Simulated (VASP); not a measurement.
# MgS (Niningerite) (Fm-3m) in VASP: single point with HSE06

Aim: the single point of MgS (Niningerite) with HSE06.

Everything below comes from runs of VASP 6.6.1. Logs are shortened: lines on timing, memory, paths and dates and some standing lists are left out, and cuts for length are marked.

**1. The cell of the first run**

Symmetry: Fm-3m, No. 225, cubic system. The conventional cell has a = 5.203 Å, b = 5.203 Å, c = 5.203 Å, α = 90.00°, β = 90.00°, γ = 90.00°. Within 3.4 Å of S (site symmetry m-3m) lie 6 Mg at 2.60 Å. Mg (site symmetry m-3m) has 6 S at 2.60 Å within 3.4 Å.

**2. Single point, HSE06**

POSCAR

```
MgS
1.0
    0.0000000000      2.6016500000      2.6016500000
    2.6016500000      0.0000000000      2.6016500000
    2.6016500000      2.6016500000      0.0000000000
S Mg
1 1
Direct
    0.5000000000      0.5000000000      0.5000000000
    0.0000000000      0.0000000000      0.0000000000
```

INCAR.step1

```
SYSTEM = MgS
PREC     = Accurate       ! precision mode
ENCUT    = 520            ! plane-wave cutoff, eV
EDIFF    = 1E-5           ! SCF threshold, eV
ISMEAR   = 0              ! smearing method
SIGMA    = 0.01           ! smearing width, eV
LREAL    = .FALSE.        ! projectors in reciprocal space
LASPH    = .TRUE.         ! aspherical terms in the spheres
NELM     = 100            ! most SCF steps
ALGO     = Normal         ! electronic algorithm
ISIF     = 2              ! what is computed and relaxed
LWAVE    = .TRUE.         ! write WAVECAR
GGA      = PE             ! functional
NBANDS   = 11             ! bands
LUSENCCL = .FALSE.
```

INCAR.step2

```
SYSTEM = MgS
PREC     = Accurate       ! precision mode
ENCUT    = 520            ! plane-wave cutoff, eV
EDIFF    = 1E-6           ! SCF threshold, eV
ISMEAR   = 0              ! smearing method
SIGMA    = 0.01           ! smearing width, eV
LREAL    = .FALSE.        ! projectors in reciprocal space
LASPH    = .TRUE.         ! aspherical terms in the spheres
NELM     = 100            ! most SCF steps
ALGO     = Normal         ! electronic algorithm
ISIF     = 2              ! what is computed and relaxed
LWAVE    = .FALSE.        ! write WAVECAR
LCHARG   = .TRUE.         ! write CHGCAR
GGA      = PE             ! functional
LHFCALC  = .TRUE.         ! exact exchange
HFSCREEN = 0.2079         ! screening, 1/A
PRECFOCK = Normal       
LELF     = .TRUE.         ! ELF
LVHAR    = .TRUE.       
ISTART   = 1            
NBANDS   = 11             ! bands
LUSENCCL = .FALSE.
```

KPOINTS

```
regular mesh
0
G
  6 6 6
  0 0 0
```

Potentials or basis: VASP PAW PBE potentials, release 64 (S, Mg).

Run with:

```sh
$ cat potpaw_PBE.64/S/POTCAR potpaw_PBE.64/Mg/POTCAR > POTCAR
$ cp INCAR.step1 INCAR
$ mpirun -np 1 vasp_std > vasp.out
$ cp INCAR.step2 INCAR
$ mpirun -np 1 vasp_std > vasp.out
```

OUTCAR:

```text
SYSTEM = MgS
   PREC = Accurate
   ENCUT = 520
   EDIFF = 1E-6
   ISMEAR = 0
   LREAL = .FALSE.
   LASPH = .TRUE.
   NELM = 100
   ISIF = 2
   GGA = PE
   LHFCALC = .TRUE.
   HFSCREEN = 0.2079
   PRECFOCK = Normal
   ISTART = 1

 ion  position               nearest neighbor table
   1  0.500  0.500  0.500-   2 2.60   2 2.60   2 2.60   2 2.60   2 2.60   2 2.60
   2  0.000  0.000  0.000-   1 2.60   1 2.60   1 2.60   1 2.60   1 2.60   1 2.60

  LATTYP: Found a face centered cubic cell.
 ALAT       =     5.2033000000

  Lattice vectors:

 A1 = (   0.0000000000,   2.6016500000,   2.6016500000)
 A2 = (   2.6016500000,   0.0000000000,   2.6016500000)
 A3 = (   2.6016500000,   2.6016500000,   0.0000000000)

Analysis of symmetry for initial positions (statically):
=====================================================================
 Subroutine PRICEL returns:
 Original cell was already a primitive cell.

 Routine SETGRP: Setting up the symmetry group for a
 face centered cubic supercell.

 Subroutine GETGRP returns: Found 48 space group operations
 (whereof 48 operations were pure point group operations)
 out of a pool of 48 trial point group operations.

The static configuration has the point symmetry O_h .

Analysis of symmetry for dynamics (positions and initial velocities):
=====================================================================
 Subroutine PRICEL returns:
 Original cell was already a primitive cell.

 Routine SETGRP: Setting up the symmetry group for a
 face centered cubic supercell.

 Subroutine GETGRP returns: Found 48 space group operations
 (whereof 48 operations were pure point group operations)
 out of a pool of 48 trial point group operations.

The dynamic configuration has the point symmetry O_h .

 Subroutine INISYM returns: Found 48 space group operations
 (whereof 48 operations are pure point group operations),
 and found     1 'primitive' translations

----------------------------------------------------------------------------------------

                                     Primitive cell

  volume of cell :      35.2190

  direct lattice vectors                    reciprocal lattice vectors
     0.000000000  2.601650000  2.601650000    -0.192185728  0.192185728  0.192185728
     2.601650000  0.000000000  2.601650000     0.192185728 -0.192185728  0.192185728
     2.601650000  2.601650000  0.000000000     0.192185728  0.192185728 -0.192185728

  length of vectors
     3.679288715  3.679288715  3.679288715     0.332875446  0.332875446  0.332875446

  position of ions in fractional coordinates (direct lattice)
     0.500000000  0.500000000  0.500000000
     0.000000000  0.000000000  0.000000000

  ion indices of the primitive-cell ions
   primitive index   ion index
                 1           1
                 2           2

----------------------------------------------------------------------------------------

 KPOINTS: regular mesh

Automatic generation of k-mesh.
 Grid dimensions read from file:
 generate k-points for:    6    6    6

 Generating k-lattice:

  Cartesian coordinates                     Fractional coordinates (reciprocal lattice)
    -0.032030955  0.032030955  0.032030955     0.166666667  0.000000000  0.000000000
     0.032030955 -0.032030955  0.032030955     0.000000000  0.166666667  0.000000000
     0.032030955  0.032030955 -0.032030955     0.000000000  0.000000000  0.166666667

  Length of vectors
     0.055479241  0.055479241  0.055479241

  Shift w.r.t. Gamma in fractional coordinates (k-lattice)
     0.000000000  0.000000000  0.000000000

 Subroutine IBZKPT returns following result:
 ===========================================

 Found     16 irreducible k-points:

 Following reciprocal coordinates:
            Coordinates               Weight
  0.000000  0.000000  0.000000      1.000000
  0.166667  0.000000  0.000000      8.000000
  0.333333  0.000000  0.000000      8.000000
  0.500000  0.000000  0.000000      4.000000
  0.166667  0.166667  0.000000      6.000000
  0.333333  0.166667  0.000000     24.000000
[... 8 lines left out ...]
 -0.333333  0.333333  0.166667     24.000000
 -0.333333  0.500000  0.166667     12.000000
   k-points           NKPTS =     16   k-points in BZ     NKDIM =    216   number of bands    NBANDS=     11
   number of dos      NEDOS =    301   number of ions     NIONS =      2
   total plane-waves  NPLWV =  21952
   dimension x,y,z NGX =    28 NGY =   28 NGZ =   28
   dimension x,y,z NGXF=    56 NGYF=   56 NGZF=   56
   ions per type =               1   1
   NGX,Y,Z   is equivalent  to a cutoff of  12.65, 12.65, 12.65 a.u.
   NGXF,Y,Z  is equivalent  to a cutoff of  25.30, 25.30, 25.30 a.u.
 SYSTEM =  MgS
   PREC   = accura    normal or accurate (medium, high low for compatibility)
   ISTART =      1    job   : 0-new  1-cont  2-samecut
   ICHARG =      0    charge: 1-file 2-atom 10-const
   ISPIN  =      1    spin polarized calculation?
   LNONCOLLINEAR =      F non collinear calculations
   LSORBIT =      F    spin-orbit coupling
   LASPH  =      T    aspherical Exc in radial PAW
   ENCUT  =  520.0 eV  38.22 Ry    6.18 a.u.   6.84  6.84  6.84*2*pi/ulx,y,z
   NELM   =    100;   NELMIN=  2; NELMDL=  0     # of ELM steps
   EDIFF  = 0.1E-05   stopping-criterion for ELM
   LREAL  =      F    real-space projection
   EDIFFG = 0.1E-04   stopping-criterion for IOM
   NSW    =      0    number of steps for IOM
   IBRION =     -1    ionic relax: 0-MD 1-quasi-New 2-CG
   NFREE  =      0    steps in history (QN), initial steepest desc. (CG)
   ISIF   =      2    stress and relaxation
   ISYM   =      3    0-nonsym 1-usesym 2-fastsym
   POTIM  = 0.5000    time-step for ionic-motion
   TEBEG  =    0.0;   TEEND  =   0.0 temperature during run
   PSTRESS=    0.0 pullay stress
   NELECT =       8.0000    total number of electrons
   NUPDOWN=      -1.0000    fix difference up-down
   EMIN   =  10.00;   EMAX   =-10.00  energy-range for DOS
   EFERMI =   0.00;   METHOD = LEGACY
   ISMEAR =     0;   SIGMA  =   0.01  broadening in eV -4-tet -1-fermi 0-gaus
   EFERMI_NEDOS =   21; number of points for ismear=-14 and -15
   IALGO  =     38    algorithm
   IMIX   =      1    mixing-type and parameters
     AMIX     =   0.40;   BMIX     =  1.00
     AMIX_MAG =   1.60;   BMIX_MAG =  1.00
  volume/ion in A,a.u.               =      17.61       118.83
  Fermi-wavevector in a.u.,A,eV,Ry     =   0.998878  1.887606 13.575323  0.997758
  Thomas-Fermi vector in A             =   2.131131
   LORBIT       =      0    0 simple, 1 ext, 2 COOP (PROOUT), +10 PAW based schemes
   GGA     = PE    functional components
   LHFCALC =     T    Hartree Fock is set to
   PRECFOCK=normal    Normal, Fast or Accurate (Low or Medium for compatibility)
   ENCUT4O =  -1.0   cutoff for four orbital integrals eV
   NKREDX  =     1    reduce k-point grid by
   NKREDY  =     1    reduce k-point grid by
   NKREDZ  =     1    reduce k-point grid by
   AEXX    =    0.2500 exact exchange contribution
   HFSCREEN=    0.2079 screening length (either q_TF or 0.3 A-1)
   HFSCREENC=   0.2079 screening length for correlation (either q_TF or 0.3 A-1)
   ENCUTFOCK=  -1.0 apply spherical cutoff to Coloumb kernel
   IVDW    =     0    specifies the selected vdW correction
   LEPSILON=     F    determine dielectric tensor
   LRPA    =     F    only Hartree local field effects (RPA)
 non-spin polarized calculation
 Gauss-broadening in eV      SIGMA  =   0.01
  energy-cutoff  :      520.00
  volume of cell :       35.22
 maximum number of plane-waves:       960
  NGX = 24; NGY = 24; NGZ = 24

 number of electron       8.0000000 magnetization

 Free energy of the ion-electron system (eV)
  ---------------------------------------------------
  ext. energy  EPLUGINS =         0.00000000
  ---------------------------------------------------
  free energy    TOTEN  =        -9.88694858 eV

  energy without entropy =       -9.88694858  energy(sigma->0) =       -9.88694858

 E-fermi :   3.1212     XC(G=0):  -8.0499

 val. band max:        3.0636862026   @ k =   0.0000   0.0000   0.0000
 cond. band min:       6.8143884848   @ k =   0.5000   0.5000   0.0000
 fundamental gap:      3.7507022823
 Fermi energy:         3.1211720200

 k-point     1 :       0.0000    0.0000    0.0000
  band No.  band energies     occupation
      1     -10.8996      2.00000
      2       3.0637      2.00000
      3       3.0637      2.00000
      4       3.0637      2.00000
      5       7.8583      0.00000
      6      12.1681      0.00000
      7      12.1681      0.00000
      8      12.1681      0.00000
      9      14.7525      0.00000
     10      14.7525      0.00000
     11      16.7968      0.00000

 k-point     2 :       0.1667    0.0000    0.0000
  band No.  band energies     occupation
      1     -10.6106      2.00000
      2       1.3356      2.00000
      3       2.8805      2.00000
      4       2.8805      2.00000
      5       8.9715      0.00000
      6      11.8829      0.00000
      7      12.4635      0.00000
      8      12.4635      0.00000
      9      14.0042      0.00000
     10      14.0042      0.00000
     11      16.8893      0.00000

 k-point     3 :       0.3333    0.0000    0.0000
  band No.  band energies     occupation
      1      -9.9130      2.00000
      2      -1.1060      2.00000
      3       2.5603      2.00000
      4       2.5603      2.00000
      5       8.8796      0.00000
      6      11.5696      0.00000
      7      11.5696      0.00000
      8      13.8197      0.00000
      9      15.9423      0.00000
     10      15.9465      0.00000
     11      15.9465      0.00000
[... 155 lines left out ...]
 k-point    15 :      -0.3333    0.3333    0.1667
  band No.  band energies     occupation
      1      -9.1331      2.00000
      2      -1.2051      2.00000
      3       0.1138      2.00000
      4       1.3588      2.00000
      5       9.4874      0.00000
      6      10.9130      0.00000
      7      13.0040      0.00000
      8      13.2771      0.00000
      9      16.6955      0.00000
     10      18.5038      0.00000
     11      20.3923      0.00000

 k-point    16 :      -0.3333    0.5000    0.1667
  band No.  band energies     occupation
      1      -9.0194      2.00000
      2      -1.0381      2.00000
      3       0.2547      2.00000
      4       0.6943      2.00000
      5       8.5226      0.00000
      6      10.3417      0.00000
      7      13.5414      0.00000
      8      14.1859      0.00000
      9      18.4153      0.00000
     10      19.6623      0.00000
     11      20.1315      0.00000

------------------------ aborting loop because EDIFF is reached ----------------------------------------

  FORCE on cell =-STRESS in cart. coord.  units (eV):
  Direction    XX          YY          ZZ          XY          YZ          ZX
  --------------------------------------------------------------------------------------
  -------------------------------------------------------------------------------------
  Total       -0.1598314     -0.1598314     -0.1598314     -0.0000000      0.0000000     -0.0000000
  in kB       -7.2710308     -7.2710308     -7.2710308     -0.0000000      0.0000000     -0.0000000
  external PRESSURE =      -7.2710308 kB  Pullay stress =       0.0000000 kB

 VOLUME and BASIS-vectors are now :
 -----------------------------------------------------------------------------
  energy-cutoff  :      520.00
  volume of cell :       35.22
      direct lattice vectors                 reciprocal lattice vectors
     0.000000000  2.601650000  2.601650000    -0.192185728  0.192185728  0.192185728
     2.601650000  0.000000000  2.601650000     0.192185728 -0.192185728  0.192185728
     2.601650000  2.601650000  0.000000000     0.192185728  0.192185728 -0.192185728

 POSITION                                       TOTAL-FORCE (eV/Angst)
 -----------------------------------------------------------------------------------
      2.60165      2.60165      2.60165         0.000000     -0.000000     -0.000000
      0.00000      0.00000      0.00000         0.000000      0.000000      0.000000
 -----------------------------------------------------------------------------------
    total drift:                               -0.000000     -0.000000     -0.000000

  FREE ENERGIE OF THE ION-ELECTRON SYSTEM (eV)
  ---------------------------------------------------
  free  energy   TOTEN  =        -9.8869485780 eV

  energy  without entropy=       -9.8869485780  energy(sigma->0) =       -9.88694858
```

Wall time 8.7 min (1 × NVIDIA H100 80GB with 1 thread of AMD EPYC 7R13 (Zen 3), shared host); peak memory 1.2 GiB.

What came out:

```yaml
Free_energy: -9.8869 eV
Pressure: -0.7 GPa
Band_gap_on_the_k_mesh: 3.75 eV, indirect (least direct gap 4.79 eV)
```

Levels at points of the mesh, in eV from the valence-band top:
```
           k point  band 1  band 2  band 3  band 4  band 5  band 6  band 7  band 8  band 9
(0.00, 0.00, 0.00)  -13.96    0.00    0.00    0.00    4.79    9.10    9.10    9.10   11.69
(0.50, 0.00, 0.00)  -12.53   -5.27   -0.65   -0.65    5.55    8.05    8.05   11.59   13.52
(0.50, 0.50, 0.00)  -12.12   -4.60   -1.84   -1.84    3.75    5.34   13.52   14.34   14.92
```

Caveat: the PAW data sets were made with another functional, which shifts forces and pressure a little. A k mesh can miss the band edges.
